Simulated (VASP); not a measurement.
# SrCrF4 (I4/mcm) in VASP: single point with PBEsol+U

Aim: the single point of SrCrF4 with PBEsol+U.

Everything below comes from runs of VASP 6.6.1. Logs are shortened: lines on timing, memory, paths and dates and some standing lists are left out, and cuts for length are marked.

### 1 The cell of the first run

It takes space group I4/mcm (No. 140, tetragonal). The conventional cell has a = 5.667 Å, b = 5.667 Å, c = 10.882 Å, α = 90.00°, β = 90.00°, γ = 90.00°. Within 3.3 Å of Sr (site symmetry 422) lie 8 F at 2.48 Å. Within 2.6 Å of Cr (site symmetry mmm) lie 4 F at 1.98 Å. F (site symmetry m) has 1 Cr at 1.98 Å and 2 Sr at 2.48 Å within 2.6 Å.

### 2 Single point, PBEsol+U, collinear spin, ferromagnetic start

Contents of INCAR:

```
PREC = Accurate
ENCUT = 520
EDIFF = 1E-6
ISMEAR = -1
SIGMA = 0.01
LREAL = Auto
LASPH = True
NELM = 150
ALGO = Normal
ISIF = 2
LWAVE = False
LCHARG = False
ISPIN = 2
MAGMOM = 0 0 0 0 0 0 0 0 4 4 4 4 4 4 4 4 0 0 0 0 0 0 0 0 0 0 0 0 0 0 0 0 0 0 0 0 0 0 0 0 0 0 0 0 0 0 0 0
LORBIT = 11
NUPDOWN = 32.0
LMAXMIX = 4
LDAU = True
LDAUTYPE = 2
LDAUL = -1 2 -1
LDAUU = 0 4 0
LDAUJ = 0 0 0
LDAUPRINT = 1
GGA = PS
NBANDS = 234
```

Contents of KPOINTS:

```
regular mesh
0
Gamma
  1 1 1
```

Contents of POSCAR:

```
SrCrF4
1.0
    5.6667690424      5.6667690424      0.0000000000
   -5.6667690424      5.6667690424      0.0000000000
    0.0000000000      0.0000000000     10.8816405409
Sr Cr F
8 8 32
Direct
    0.0000000000      0.0000000000      0.7500000000
    0.0000000000      0.5000000000      0.2500000000
    0.5000000000      0.0000000000      0.2500000000
    0.5000000000      0.5000000000      0.7500000000
    0.0000000000      0.0000000000      0.2500000000
    0.0000000000      0.5000000000      0.7500000000
    0.5000000000      0.0000000000      0.7500000000
    0.5000000000      0.5000000000      0.2500000000
    0.2500000000      0.2500000000      0.5000000000
    0.2500000000      0.7500000000      0.0000000000
    0.7500000000      0.2500000000      0.0000000000
    0.7500000000      0.7500000000      0.5000000000
    0.2500000000      0.2500000000      0.0000000000
    0.2500000000      0.7500000000      0.5000000000
    0.7500000000      0.2500000000      0.5000000000
    0.7500000000      0.7500000000      0.0000000000
    0.0715811079      0.2500000000      0.1262885323
    0.0715811079      0.7500000000      0.6262885323
    0.5715811079      0.2500000000      0.6262885323
    0.5715811079      0.7500000000      0.1262885323
    0.0715811079      0.2500000000      0.8737114677
    0.0715811079      0.7500000000      0.3737114677
    0.5715811079      0.2500000000      0.3737114677
    0.5715811079      0.7500000000      0.8737114677
    0.4284188921      0.2500000000      0.8737114677
    0.4284188921      0.7500000000      0.3737114677
    0.9284188921      0.2500000000      0.3737114677
    0.9284188921      0.7500000000      0.8737114677
    0.2500000000      0.4284188921      0.3737114677
    0.2500000000      0.9284188921      0.8737114677
    0.7500000000      0.4284188921      0.8737114677
    0.7500000000      0.9284188921      0.3737114677
    0.4284188921      0.2500000000      0.1262885323
    0.4284188921      0.7500000000      0.6262885323
    0.9284188921      0.2500000000      0.6262885323
    0.9284188921      0.7500000000      0.1262885323
    0.2500000000      0.4284188921      0.6262885323
    0.2500000000      0.9284188921      0.1262885323
    0.7500000000      0.4284188921      0.1262885323
    0.7500000000      0.9284188921      0.6262885323
    0.2500000000      0.0715811079      0.6262885323
    0.2500000000      0.5715811079      0.1262885323
    0.7500000000      0.0715811079      0.1262885323
    0.7500000000      0.5715811079      0.6262885323
    0.2500000000      0.0715811079      0.3737114677
    0.2500000000      0.5715811079      0.8737114677
    0.7500000000      0.0715811079      0.8737114677
    0.7500000000      0.5715811079      0.3737114677
```

Potentials or basis: VASP PAW PBE potentials, release 64 (Sr_sv, Cr_pv, F).

Run with:

```console
$ cat potpaw_PBE.64/Sr_sv/POTCAR potpaw_PBE.64/Cr_pv/POTCAR potpaw_PBE.64/F/POTCAR > POTCAR
$ mpirun -np 1 vasp_gam > vasp.out
```

OUTCAR:

```text
PREC = Accurate
   ENCUT = 520
   EDIFF = 1E-6
   ISMEAR = -1
   LREAL = Auto
   LASPH = True
   NELM = 150
   ISIF = 2
   ISPIN = 2
   LORBIT = 11
   NUPDOWN = 32.0
   GGA = PS

 ion  position               nearest neighbor table
   1  0.000  0.000  0.750-  18 2.48  21 2.48  28 2.48  30 2.48  35 2.48  40 2.48  41 2.48  47 2.48
                             9 3.93  10 3.93  11 3.93  12 3.93  13 3.93  14 3.93  15 3.93  16 3.93
   2  0.000  0.500  0.250-  17 2.48  22 2.48  27 2.48  29 2.48  36 2.48  39 2.48  42 2.48  48 2.48
                             9 3.93  10 3.93  11 3.93  12 3.93  13 3.93  14 3.93  15 3.93  16 3.93
   3  0.500  0.000  0.250-  20 2.48  23 2.48  26 2.48  32 2.48  33 2.48  38 2.48  43 2.48  45 2.48
                             9 3.93  10 3.93  11 3.93  12 3.93  13 3.93  14 3.93  15 3.93  16 3.93
   4  0.500  0.500  0.750-  19 2.48  24 2.48  25 2.48  31 2.48  34 2.48  37 2.48  44 2.48  46 2.48
                             9 3.93  10 3.93  11 3.93  12 3.93  13 3.93  14 3.93  15 3.93  16 3.93
   5  0.000  0.000  0.250-  17 2.48  22 2.48  27 2.48  32 2.48  36 2.48  38 2.48  43 2.48  45 2.48
                             9 3.93  10 3.93  11 3.93  12 3.93  13 3.93  14 3.93  15 3.93  16 3.93
   6  0.000  0.500  0.750-  18 2.48  21 2.48  28 2.48  31 2.48  35 2.48  37 2.48  44 2.48  46 2.48
                             9 3.93  10 3.93  11 3.93  12 3.93  13 3.93  14 3.93  15 3.93  16 3.93
   7  0.500  0.000  0.750-  19 2.48  24 2.48  25 2.48  30 2.48  34 2.48  40 2.48  41 2.48  47 2.48
                             9 3.93  10 3.93  11 3.93  12 3.93  13 3.93  14 3.93  15 3.93  16 3.93
   8  0.500  0.500  0.250-  20 2.48  23 2.48  26 2.48  29 2.48  33 2.48  39 2.48  42 2.48  48 2.48
                             9 3.93  10 3.93  11 3.93  12 3.93  13 3.93  14 3.93  15 3.93  16 3.93
   9  0.250  0.250  0.500-  29 1.98  37 1.98  41 1.98  45 1.98   5 3.93   6 3.93   7 3.93   8 3.93
[... 45 lines left out ...]
  47  0.750  0.072  0.874-  11 1.98   7 2.48   1 2.48
  48  0.750  0.572  0.374-  12 1.98   8 2.48   2 2.48

  LATTYP: Found a simple tetragonal cell.
 ALAT       =     8.0140216346
 C/A-ratio  =     1.3578252015

  Lattice vectors:

 A1 = (   5.6667690424,   5.6667690424,   0.0000000000)
 A2 = (  -5.6667690424,   5.6667690424,   0.0000000000)
 A3 = (   0.0000000000,   0.0000000000,  10.8816405409)

Analysis of symmetry for initial positions (statically):
=====================================================================
 Subroutine PRICEL returns following result:

  LATTYP: Found a body centered tetragonal cell.
 ALAT       =     5.6667690424
 C/A-ratio  =     1.9202548153
[... 12 lines left out ...]
 Subroutine GETGRP returns: Found 16 space group operations
 (whereof  8 operations were pure point group operations)
 out of a pool of 16 trial point group operations.

The static configuration has the point symmetry C_4h.
 The point group associated with its full space group is D_4h.

Analysis of symmetry for dynamics (positions and initial velocities):
=====================================================================
 Subroutine PRICEL returns following result:

  LATTYP: Found a body centered tetragonal cell.
 ALAT       =     5.6667690424
 C/A-ratio  =     1.9202548153
[... 12 lines left out ...]
 Subroutine GETGRP returns: Found 16 space group operations
 (whereof  8 operations were pure point group operations)
 out of a pool of 16 trial point group operations.

The dynamic configuration has the point symmetry C_4h.
 The point group associated with its full space group is D_4h.

Analysis of structural, dynamic, and magnetic symmetry:
=====================================================================
 Subroutine PRICEL returns following result:

  LATTYP: Found a body centered tetragonal cell.
 ALAT       =     5.6667690424
 C/A-ratio  =     1.9202548153
[... 12 lines left out ...]
 Subroutine GETGRP returns: Found 16 space group operations
 (whereof  8 operations were pure point group operations)
 out of a pool of 16 trial point group operations.

The overall configuration has the point symmetry C_4h.
 The point group associated with its full space group is D_4h.

 Subroutine INISYM returns: Found 16 space group operations
 (whereof  8 operations are pure point group operations),
 and found     4 'primitive' translations

----------------------------------------------------------------------------------------

                                     Primitive cell

  volume of cell :     174.7171
[... 119 lines left out ...]
   LRPA    =     F    only Hartree local field effects (RPA)
 spin polarized calculation
  energy-cutoff  :      520.00
  volume of cell :      698.87
 maximum number of plane-waves:      9397
 NGX is ok and might be reduce to    60
   NGX = 29   NGY = 29   NGZ = 41

atom =   9  type =  2  l = 2

 onsite density matrix

spin component  1
[... 248 lines left out ...]
  o =  0.0164  v =  0.0000  0.0000  0.0000  0.0000  0.0000  0.0000  0.7071 -0.0000 -0.7071  0.0000      0.0000  0.0000  0.0000  0.0000  0.0000  0.0000  0.0000  0.0000  0.0000  0.0000
  o =  0.0164  v =  0.0000  0.0000  0.0000  0.0000  0.0000 -0.0000  0.0000  0.0000 -0.0000 -1.0000      0.0000  0.0000  0.0000  0.0000  0.0000  0.0000  0.0000  0.0000  0.0000  0.0000
  o =  0.0281  v =  0.0000  0.0000  0.0000  0.0000  0.0000  0.1799  0.0000 -0.9837  0.0000 -0.0000      0.0000  0.0000  0.0000  0.0000  0.0000  0.0000  0.0000  0.0000  0.0000  0.0000
  o =  0.0342  v =  0.0000  0.0000  0.0000  0.0000  0.0000 -0.9837  0.0000 -0.1799  0.0000 -0.0000      0.0000  0.0000  0.0000  0.0000  0.0000  0.0000  0.0000  0.0000  0.0000  0.0000
  o =  0.1291  v =  0.0000  0.0000  0.0000  0.0000  0.0000  0.0000 -0.7071 -0.0000 -0.7071 -0.0000      0.0000  0.0000  0.0000  0.0000  0.0000  0.0000  0.0000  0.0000  0.0000  0.0000
  o =  0.1779  v =  0.0000 -0.7071  0.0000 -0.7071 -0.0000  0.0000  0.0000  0.0000  0.0000  0.0000      0.0000  0.0000  0.0000  0.0000  0.0000  0.0000  0.0000  0.0000  0.0000  0.0000
  o =  0.8981  v =  0.8628  0.0000  0.5055  0.0000 -0.0000  0.0000  0.0000  0.0000  0.0000  0.0000      0.0000  0.0000  0.0000  0.0000  0.0000  0.0000  0.0000  0.0000  0.0000  0.0000
  o =  0.9397  v =  0.0000 -0.0000 -0.0000 -0.0000  1.0000  0.0000  0.0000  0.0000  0.0000  0.0000      0.0000  0.0000  0.0000  0.0000  0.0000  0.0000  0.0000  0.0000  0.0000  0.0000
  o =  0.9440  v =  0.0000 -0.7071 -0.0000  0.7071 -0.0000  0.0000  0.0000  0.0000  0.0000  0.0000      0.0000  0.0000  0.0000  0.0000  0.0000  0.0000  0.0000  0.0000  0.0000  0.0000
  o =  0.9556  v =  0.5055  0.0000 -0.8628 -0.0000 -0.0000  0.0000  0.0000  0.0000  0.0000  0.0000      0.0000  0.0000  0.0000  0.0000  0.0000  0.0000  0.0000  0.0000  0.0000  0.0000

 number of electron     399.9999959 magnetization      32.0000013

 Free energy of the ion-electron system (eV)
  ---------------------------------------------------
  ext. energy  EPLUGINS =         0.00000000
  ---------------------------------------------------
  free energy    TOTEN  =      -295.22777995 eV

  energy without entropy =     -295.22777995  energy(sigma->0) =     -295.22777995

 E-fermi :  -1.2203     XC(G=0):  -9.7298

 val. band max:        1.3989613792   @ k =   0.0000   0.0000   0.0000
 cond. band min:       4.8951550945   @ k =   0.0000   0.0000   0.0000
 fundamental gap:      3.4961937153
 Fermi energy:         1.7019833357

 spin component 1

 k-point     1 :       0.0000    0.0000    0.0000
  band No.  band energies     occupation
      1     -41.1255      1.00000
      2     -41.1255      1.00000
      3     -41.1255      1.00000
      4     -41.1255      1.00000
      5     -41.1255      1.00000
      6     -41.1255      1.00000
[... 204 lines left out ...]
    211       1.3187      1.00000
    212       1.3281      1.00000
 Fermi energy:        -1.2202885034

 spin component 2

 k-point     1 :       0.0000    0.0000    0.0000
  band No.  band energies     occupation
      1     -37.6123      1.00000
      2     -37.6123      1.00000
      3     -37.6123      1.00000
      4     -37.6123      1.00000
      5     -37.6123      1.00000
      6     -37.6123      1.00000
[... 204 lines left out ...]
    211       7.5724      0.00000
    212       7.5724      0.00000
 [bands above 212 left out]

------------------------ aborting loop because EDIFF is reached ----------------------------------------

  FORCE on cell =-STRESS in cart. coord.  units (eV):
  Direction    XX          YY          ZZ          XY          YZ          ZX
  --------------------------------------------------------------------------------------
  -------------------------------------------------------------------------------------
  Total        2.0421225      2.0421225      3.7026221      0.0000000      0.0000000     -0.0000000
  in kB        4.6816287      4.6816287      8.4883753      0.0000000      0.0000000     -0.0000000
  external PRESSURE =       5.9505443 kB  Pullay stress =       0.0000000 kB

 VOLUME and BASIS-vectors are now :
 -----------------------------------------------------------------------------
  energy-cutoff  :      520.00
  volume of cell :      698.87
      direct lattice vectors                 reciprocal lattice vectors
     5.666769042  5.666769042  0.000000000     0.088233700  0.088233700  0.000000000
    -5.666769042  5.666769042  0.000000000    -0.088233700  0.088233700  0.000000000
     0.000000000  0.000000000 10.881640541     0.000000000  0.000000000  0.091897908

 POSITION                                       TOTAL-FORCE (eV/Angst)
 -----------------------------------------------------------------------------------
      0.00000      0.00000      8.16123         0.000000      0.000000      0.000000
     -2.83338      2.83338      2.72041         0.000000      0.000000      0.000000
      2.83338      2.83338      2.72041         0.000000      0.000000      0.000000
      0.00000      5.66677      8.16123         0.000000     -0.000000      0.000000
      0.00000      0.00000      2.72041         0.000000     -0.000000      0.000000
     -2.83338      2.83338      8.16123         0.000000     -0.000000      0.000000
[... 40 lines left out ...]
      3.84444      4.65571      9.50741         0.065912     -0.065912     -0.023992
      1.01106      7.48909      4.06659         0.065912     -0.065912     -0.023992
 -----------------------------------------------------------------------------------
    total drift:                                0.000000      0.000000      0.000000

  FREE ENERGIE OF THE ION-ELECTRON SYSTEM (eV)
  ---------------------------------------------------
  free  energy   TOTEN  =      -295.2277799521 eV

  energy  without entropy=     -295.2277799521  energy(sigma->0) =     -295.22777995

 total charge

# of ion       s       p       d       tot
------------------------------------------
    1        1.996   5.781   0.190   7.967
    2        1.996   5.781   0.190   7.967
    3        1.996   5.781   0.190   7.967
    4        1.996   5.781   0.190   7.967
    5        1.996   5.781   0.190   7.967
    6        1.996   5.781   0.190   7.967
[... 40 lines left out ...]
   47        1.731   4.370   0.000   6.101
   48        1.731   4.370   0.000   6.101
--------------------------------------------------
tot         73.054 235.531  34.446 343.031

 magnetization (x)

# of ion       s       p       d       tot
------------------------------------------
    1        0.000   0.000   0.002   0.002
    2        0.000   0.000   0.002   0.002
    3        0.000   0.000   0.002   0.002
    4        0.000   0.000   0.002   0.002
    5        0.000   0.000   0.002   0.002
    6        0.000   0.000   0.002   0.002
[... 40 lines left out ...]
   47        0.000  -0.000   0.000   0.000
   48        0.000  -0.000   0.000   0.000
--------------------------------------------------
tot          0.517   0.152  29.458  30.127
```

Wall time 8.9 min (1 thread of Intel Xeon Platinum 8375C at 2.90GHz (Ice Lake), shared host); peak memory 0.9 GiB.

What came out:

```
Free energy                                           : -295.2278 eV
Pressure                                              : 0.6 GPa
Largest force                                         : 0.096 eV/Å
Net moment                                            : 32.00 μB per cell
Site moments                                          : Sr +0.00; Cr +3.76; F +0.00 μB
Valence electrons inside the program's atomic spheres : Sr 7.97; Cr 10.51; F 6.10
```

Forces on the atoms (eV/Å):
```
Sr   0.000  0.000  0.000
Sr   0.000  0.000  0.000
Sr   0.000  0.000  0.000
Sr   0.000  0.000  0.000
Sr   0.000  0.000  0.000
Sr   0.000  0.000  0.000
Sr   0.000  0.000  0.000
Sr   0.000  0.000  0.000
Cr   0.000  0.000  0.000
Cr   0.000  0.000  0.000
Cr   0.000  0.000  0.000
Cr   0.000  0.000  0.000
Cr   0.000  0.000  0.000
Cr   0.000  0.000  0.000
Cr   0.000  0.000  0.000
Cr   0.000  0.000  0.000
F   -0.066 -0.066  0.024
F   -0.066 -0.066  0.024
F   -0.066 -0.066  0.024
F   -0.066 -0.066  0.024
F   -0.066 -0.066 -0.024
F   -0.066 -0.066 -0.024
F   -0.066 -0.066 -0.024
F   -0.066 -0.066 -0.024
F    0.066  0.066 -0.024
F    0.066  0.066 -0.024
F    0.066  0.066 -0.024
F    0.066  0.066 -0.024
F   -0.066  0.066 -0.024
F   -0.066  0.066 -0.024
F   -0.066  0.066 -0.024
F   -0.066  0.066 -0.024
F    0.066  0.066  0.024
F    0.066  0.066  0.024
F    0.066  0.066  0.024
F    0.066  0.066  0.024
F   -0.066  0.066  0.024
F   -0.066  0.066  0.024
F   -0.066  0.066  0.024
F   -0.066  0.066  0.024
F    0.066 -0.066  0.024
F    0.066 -0.066  0.024
F    0.066 -0.066  0.024
F    0.066 -0.066  0.024
F    0.066 -0.066 -0.024
F    0.066 -0.066 -0.024
F    0.066 -0.066 -0.024
F    0.066 -0.066 -0.024
```

Eigenvalues of the final occupation matrices:
```tsv
site	spin	trace	eigenvalues
site 9 d	1	3.92	0.18 0.90 0.94 0.94 0.96
site 9 d	2	0.22	0.02 0.02 0.03 0.03 0.13
site 10 d	1	3.92	0.18 0.90 0.94 0.94 0.96
site 10 d	2	0.22	0.02 0.02 0.03 0.03 0.13
site 11 d	1	3.92	0.18 0.90 0.94 0.94 0.96
site 11 d	2	0.22	0.02 0.02 0.03 0.03 0.13
site 12 d	1	3.92	0.18 0.90 0.94 0.94 0.96
site 12 d	2	0.22	0.02 0.02 0.03 0.03 0.13
site 13 d	1	3.92	0.18 0.90 0.94 0.94 0.96
site 13 d	2	0.22	0.02 0.02 0.03 0.03 0.13
site 14 d	1	3.92	0.18 0.90 0.94 0.94 0.96
site 14 d	2	0.22	0.02 0.02 0.03 0.03 0.13
```

Caveat: the k points lie up to 0.78 Å⁻¹ apart; the PAW data sets were made with another functional, which shifts forces and pressure a little; the total moment is fixed, so each spin has its own Fermi level and the state may be an excited one; the run started ferromagnetic, and an antiferromagnetic order may lie lower in energy.
